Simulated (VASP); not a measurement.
ScPt3: single point with PBEsol

Crystal: ScPt3.

```xyz
4
Lattice="3.9580 0.0000 0.0000 0.0000 3.9580 0.0000 0.0000 0.0000 3.9580" Properties=species:S:1:pos:R:3 pbc="T T T"
Sc    0.0000    0.0000    0.0000
Pt    0.0000    1.9790    1.9790
Pt    1.9790    0.0000    1.9790
Pt    1.9790    1.9790    0.0000
```

| Quantity | Value |
| --- | --- |
| Program | VASP 6.6.1 |
| Task | single point |
| Functional | PBEsol |
| Potentials or basis | VASP PAW PBE potentials, release 64 (Sc_sv, Pt) |
| Cutoff | 520 eV |
| k mesh | 7 × 7 × 7 |
| Occupations | methfessel-paxton, width 0.2 eV |
| Spin | no spin polarisation |

* Pressure: -1.3 GPa

Levels at points of the mesh, in eV from the Fermi level:
```csv
k point,band 18,band 19,band 20,band 21,band 22,band 23
"(0.00, 0.00, 0.00)",0.54,0.54,0.54,2.48,2.48,2.48
```

It took 18 s on 1 thread of AMD EPYC 9R45 96-Core Processor (Zen 5), with other jobs on the host, peak memory 0.15 GiB.

Caveat: the PAW data sets were made with another functional, which shifts forces and pressure a little; spin-orbit coupling is left out, which moves the levels of the heavy elements.
